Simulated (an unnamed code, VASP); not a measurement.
## Mn3GaC in two plane-wave programs

One calculation is typed for both programs; each brings its own data sets and cutoff. How far apart do they land? The cell is taken from a series of VASP runs on this material, whose earlier steps may have relaxed, scaled or displaced it; both programs get it as it stands.

Calculated with the unnamed code; plane waves, with VASP 6.6.1 beside it; relaxation of cell and atoms at PBE.

## (1) Set-up

The structure is tetragonal, space group P4/mmm (No. 123). The conventional cell has a = 3.816 Å, b = 3.816 Å, c = 3.866 Å, α = 90.00°, β = 90.00°, γ = 90.00°. Ga has 12 Mn at 2.70 to 2.72 Å nearest. Nearest to Mn lie 2 C at 1.91 Å and 8 Mn at 2.70 to 2.72 Å and 4 Ga at 2.72 Å. Nearest to Mn lie 2 C at 1.93 Å and 4 Ga at 2.70 Å and 8 Mn at 2.72 Å. Nearest to C lie 6 Mn at 1.91 to 1.93 Å. Farther neighbours are not listed.

Structure file:

```cif
data_structure
_symmetry_space_group_name_H-M 'P4/mmm'
_symmetry_Int_Tables_number 123
_cell_length_a 3.8158
_cell_length_b 3.8158
_cell_length_c 3.8657
_cell_angle_alpha 90.000
_cell_angle_beta 90.000
_cell_angle_gamma 90.000
_cell_volume 56.29
loop_
_atom_site_label
_atom_site_type_symbol
_atom_site_symmetry_multiplicity
_atom_site_Wyckoff_symbol
_atom_site_fract_x
_atom_site_fract_y
_atom_site_fract_z
_atom_site_occupancy
Ga1 Ga 1 a 0.00000 0.00000 0.00000 1
Mn1 Mn 2 e 0.50000 0.00000 0.50000 1
Mn2 Mn 1 c 0.50000 0.50000 0.00000 1
C1 C 1 d 0.50000 0.50000 0.50000 1
```

## (2) VASP: relaxation of cell and atoms, PBE

The relaxed volume is the usual yardstick between codes: its relative difference is about their pressure difference at one cell divided by the bulk modulus.

Lines of VASP's logs that name or quote its potential files are left out.

INCAR

```
SYSTEM = Mn3GaC
PREC = Accurate
ENCUT = 520
EDIFF = 1E-06
NELM = 100
ISMEAR = 1
SIGMA = 0.15
LREAL = .FALSE.
ALGO = Normal
GGA = PE
NBANDS = 37
ISPIN = 2
MAGMOM = 0 4 -4 4 0
LMAXMIX = 4
LORBIT = 11
LWAVE = .FALSE.
LCHARG = .FALSE.
KPAR = 4
IBRION = 2
NSW = 50
ISIF = 3
EDIFFG = -0.004
```

POSCAR

```
Mn3GaC
1.0
    3.8158351676      0.0000000000      0.0000000000
    0.0000000000      3.8656965333      0.0000000000
    0.0000000000      0.0000000000      3.8158351676
Ga Mn C
1 3 1
Direct
    0.0000000000      0.0000000000      0.0000000000
    0.5000000000      0.5000000000      0.0000000000
    0.5000000000      0.0000000000      0.5000000000
    0.0000000000      0.5000000000      0.5000000000
    0.5000000000      0.5000000000      0.5000000000
```

KPOINTS

```
Automatic mesh
0
Gamma
8 8 8
0 0 0
```

Potentials, in the order of the species: Ga_d, Mn_pv and C (PBE family, release 64).

Run with:

```sh
$ mpirun -np 4 vasp_std
```

Numbers of over 12 decimals in the logs are rounded to 6 here.

Log:

```text
[banner, memory and clock lines left out]
running    4 mpi-ranks, on    1 nodes
 distrk:  each k-point on    1 cores,    4 groups
 distr:  one band on    1 cores,    1 groups

 POSCAR found type information on POSCAR GaMnC
 POSCAR found :  3 types and       5 ions
 LDA part: xc-table for (Slater+PW92), standard interpolation
 POSCAR, INCAR and KPOINTS ok, starting setup
 FFT: planning ... GRIDC
 FFT: planning ... GRID_SOFT
 FFT: planning ... GRID
 WAVECAR not read
 entering main loop
       N       E                     dE             d eps       ncg     rms          rms(c)
DAV:   1     0.620501636430E+03    0.62050E+03   -0.30873E+04 12302   0.243E+03
DAV:   2     0.199363970049E+02   -0.60057E+03   -0.57938E+03 11115   0.599E+02
DAV:   3    -0.434683916040E+02   -0.63405E+02   -0.61222E+02 12145   0.185E+02
DAV:   4    -0.463152483920E+02   -0.28469E+01   -0.28188E+01 12566   0.392E+01
DAV:   5    -0.463988265692E+02   -0.83578E-01   -0.83538E-01 13162   0.676E+00    0.362E+01
DAV:   6    -0.412123297425E+02    0.51865E+01   -0.71024E+01 13418   0.670E+01    0.174E+01
DAV:   7    -0.402542022561E+02    0.95813E+00   -0.18980E+01 11822   0.392E+01    0.135E+01
DAV:   8    -0.398868241778E+02    0.36738E+00   -0.65733E+00 12514   0.204E+01    0.898E+00
DAV:   9    -0.396045729210E+02    0.28225E+00   -0.10930E+00 12175   0.785E+00    0.268E+00
DAV:  10    -0.395796381729E+02    0.24935E-01   -0.18883E-01 11930   0.325E+00    0.976E-01
DAV:  11    -0.395759976008E+02    0.36406E-02   -0.14404E-02 12611   0.985E-01    0.439E-01
DAV:  12    -0.395759700360E+02    0.27565E-04   -0.22236E-03 13127   0.327E-01    0.157E-01
DAV:  13    -0.395760542793E+02   -0.84243E-04   -0.33421E-04 14661   0.132E-01    0.824E-02
DAV:  14    -0.395760703002E+02   -0.16021E-04   -0.11565E-04 13292   0.593E-02    0.271E-02
DAV:  15    -0.395760710430E+02   -0.74280E-06   -0.97659E-06 10903   0.252E-02
   1 F= -.39576071E+02 E0= -.39577109E+02  d E =-.395761E+02  mag=     0.6186
 curvature:   0.00 expect dE= 0.000E+00 dE for cont linesearch  0.000E+00
 trial: gam= 0.00000 g(F)=  0.000E+00 g(S)=  0.288E-05 ort = 0.000E+00 (trialstep = 0.100E+01)
 search vector abs. value=  0.288E-05
 reached required accuracy - stopping structural energy minimisation
```

OUTCAR, selected parts (step 2):

```text
ion  position               nearest neighbor table
   1  0.000  0.000  0.000-   3 2.70   3 2.70   3 2.70   3 2.70   4 2.72   2 2.72   4 2.72   4 2.72
                             2 2.72   4 2.72   2 2.72   2 2.72
   2  0.500  0.500  0.000-   5 1.91   5 1.91   4 2.70   4 2.70   4 2.70   4 2.70   3 2.72   1 2.72
                             3 2.72   3 2.72   1 2.72   3 2.72   1 2.72   1 2.72
   3  0.500  0.000  0.500-   5 1.93   5 1.93   1 2.70   1 2.70   1 2.70   1 2.70   2 2.72   4 2.72
                             2 2.72   2 2.72   4 2.72   4 2.72   2 2.72   4 2.72
   4  0.000  0.500  0.500-   5 1.91   5 1.91   2 2.70   2 2.70   2 2.70   2 2.70   1 2.72   3 2.72
                             1 2.72   1 2.72   3 2.72   1 2.72   3 2.72   3 2.72
   5  0.500  0.500  0.500-   2 1.91   4 1.91   2 1.91   4 1.91   3 1.93   3 1.93

  LATTYP: Found a simple tetragonal cell.
 ALAT       =     3.8158351676
 C/A-ratio  =     1.0130669601

 Subroutine GETGRP returns: Found 16 space group operations
 (whereof 16 operations were pure point group operations)

The static configuration has the point symmetry D_4h.

 Found     75 irreducible k-points:

   k-points           NKPTS =     75   k-points in BZ     NKDIM =     75   number of bands    NBANDS=     37

   dimension x,y,z NGX =    28 NGY =   30 NGZ =   28
   dimension x,y,z NGXF=    56 NGYF=   60 NGZF=   56

   ENCUT  =  520.0 eV  38.22 Ry    6.18 a.u.   7.09  7.19  7.09*2*pi/ulx,y,z

   NELECT =      56.0000    total number of electrons

 k-points in reciprocal lattice and weights: Automatic mesh
   0.00000000  0.00000000  0.00000000       0.002
   0.12500000  0.00000000  0.00000000       0.008
   0.25000000  0.00000000  0.00000000       0.008
   0.37500000  0.00000000  0.00000000       0.008
   0.50000000  0.00000000  0.00000000       0.004
   0.00000000  0.12500000  0.00000000       0.004
   0.12500000  0.12500000  0.00000000       0.016
   0.25000000  0.12500000  0.00000000       0.016
   0.37500000  0.12500000  0.00000000       0.016
[...]
0.50000000  0.37500000  0.50000000       0.004
   0.50000000  0.50000000  0.50000000       0.002

 average (electrostatic) potential at core
       1 -61.2188       2 -65.8200       3 -65.8277       4 -65.8200       5 -45.9390

 E-fermi :   8.9357

 spin component 1
 k-point     1 :       0.0000    0.0000    0.0000
  band No.  band energies     occupation
    ...
     23       5.9863      1.00000
     24       6.4359      1.00000
     25       7.9406      1.00000
     26       7.9406      1.00000
     27       8.3393      1.00000
     28       9.2078     -0.01390
     29       9.6141     -0.00000
     30       9.7515     -0.00000
     31       9.9517     -0.00000
     32      10.3988     -0.00000
    ...

 k-point     2 :       0.1250    0.0000    0.0000
  band No.  band energies     occupation
    ...
     23       6.2241      1.00000
     24       6.4537      1.00000
     25       7.8875      1.00000
     26       8.0550      1.00000
     27       8.3190      1.00000
     28       9.2266     -0.00968
     29       9.5694     -0.00000
     30       9.7380     -0.00000
     31       9.9362     -0.00000
     32      10.3711     -0.00000
    ...

 k-point     3 :       0.2500    0.0000    0.0000
  band No.  band energies     occupation
    ...
     23       6.3764      1.00000
     24       6.3963      1.00000
     25       7.7474      1.00000
     26       8.0870      1.00000
     27       8.3869      1.00000
     28       9.1688     -0.02517
     29       9.2934     -0.00191
     30       9.8654     -0.00000
     31      10.0021     -0.00000
     32      10.2974     -0.00000
    ...

 k-point     4 :       0.3750    0.0000    0.0000
  band No.  band energies     occupation
    ...
     23       6.4229      1.00000
     24       6.6977      1.00000
     25       7.5828      1.00000
     26       7.8542      1.00000
     27       8.7644      1.03427
     28       9.0947     -0.03032
     29       9.1334     -0.03427
     30       9.7475     -0.00000
     31      10.2050     -0.00000
     32      10.2935     -0.00000
    ...

 k-point     5 :       0.5000    0.0000    0.0000
  band No.  band energies     occupation
    ...
     23       6.4280      1.00000
     24       6.8795      1.00000
     25       7.5031      1.00000
     26       7.7464      1.00000
     27       8.9347      0.50518
     28       9.0270      0.07615
     29       9.1263     -0.03515
     30       9.6912     -0.00000
     31      10.1558     -0.00000
     32      10.3808     -0.00000
    ...

 k-point     6 :       0.0000    0.1250    0.0000
  band No.  band energies     occupation
    ...
     24       6.5674      1.00000
     25       7.9363      1.00000
     26       7.9363      1.00000
     27       8.3414      1.00000
     28       8.7702      1.03279
     29       9.6143     -0.00000
     30       9.7152     -0.00000
     31       9.8321     -0.00000
     32      10.5142     -0.00000
     33      10.5142     -0.00000
    ...

  Total        0.0038174      0.0164097      0.0038174     -0.0000000      0.0000000      0.0000000
  in kB        0.1086607      0.4670943      0.1086607     -0.0000000      0.0000000      0.0000000
  external PRESSURE =       0.2281386 kB  Pullay stress =       0.0000000 kB

  energy-cutoff  :      520.00
  volume of cell :       56.29
      direct lattice vectors                 reciprocal lattice vectors
     3.815835168  0.000000000  0.000000000     0.262065827  0.000000000  0.000000000
     0.000000000  3.865696533  0.000000000     0.000000000  0.258685593  0.000000000
     0.000000000  0.000000000  3.815835168     0.000000000  0.000000000  0.262065827

 POSITION                                       TOTAL-FORCE (eV/Angst)
 -----------------------------------------------------------------------------------
      0.00000      0.00000      0.00000         0.000000      0.000000      0.000000
      1.90792      1.93285      0.00000         0.000000      0.000000      0.000000
      1.90792      0.00000      1.90792         0.000000      0.000000      0.000000
      0.00000      1.93285      1.90792         0.000000      0.000000      0.000000
      1.90792      1.93285      1.90792         0.000000      0.000000      0.000000
 -----------------------------------------------------------------------------------
    total drift:                                0.000000      0.000000      0.000000

  FREE ENERGIE OF THE ION-ELECTRON SYSTEM (eV)
  ---------------------------------------------------
  free  energy   TOTEN  =       -39.5760710430 eV

  energy  without entropy=      -39.5791863392  energy(sigma->0) =      -39.57710948

 reached required accuracy - stopping structural energy minimisation

 total charge
# of ion       s       p       d       tot
------------------------------------------
    1        0.865   0.811   9.999  11.675
    2        0.323   6.383   5.216  11.922
    3        0.320   6.374   5.176  11.871
    4        0.323   6.383   5.216  11.922
    5        0.903   1.605   0.000   2.508
--------------------------------------------------
tot          2.734  21.556  25.608  49.899

 magnetization (x)
# of ion       s       p       d       tot
------------------------------------------
    1       -0.008  -0.027   0.003  -0.032
    2        0.016   0.015   1.431   1.462
    3       -0.029  -0.030  -2.190  -2.249
    4        0.016   0.015   1.431   1.462
    5       -0.003  -0.018   0.000  -0.021
--------------------------------------------------
tot         -0.009  -0.044   0.675   0.621

[... 6 further parts left out ...]
```

CONTCAR:

```
Mn3GaC
   1.00000000000000
     3.8158351676000000    0.0000000000000000    0.0000000000000000
     0.0000000000000000    3.8656965333000000    0.0000000000000000
     0.0000000000000000    0.0000000000000000    3.8158351676000000
  Ga              Mn              C
     1     3     1
Direct
     0.0000000000000000    0.0000000000000000    0.0000000000000000
     0.5000000000000000    0.5000000000000000    0.0000000000000000
     0.5000000000000000    0.0000000000000000    0.5000000000000000
     0.0000000000000000    0.5000000000000000    0.5000000000000000
     0.5000000000000000    0.5000000000000000    0.5000000000000000
```

The magnetic state follows from one typed start and may not be the lowest. LASPH is off, so gradient terms of the non-spherical density inside the spheres are left out; for open d or f shells this can shift gaps and moments. The run keeps the 16 symmetry operations of its start, so it cannot find a distortion of lower symmetry.

(Continued in part 2 of 2.)

[Lines on the potential files, build, host, timing and source positions are cut from VASP's logs without a mark.]

[Logs are printed without paths, hosts, clocks, repeated set-up lines and the standing remarks that a program may print on its own settings, such as how far it seeks lower states.]

[Hosts, paths, dates, database ids (printed as entryN), source tags and the programs' standing remarks are cut or masked in the printed files.]
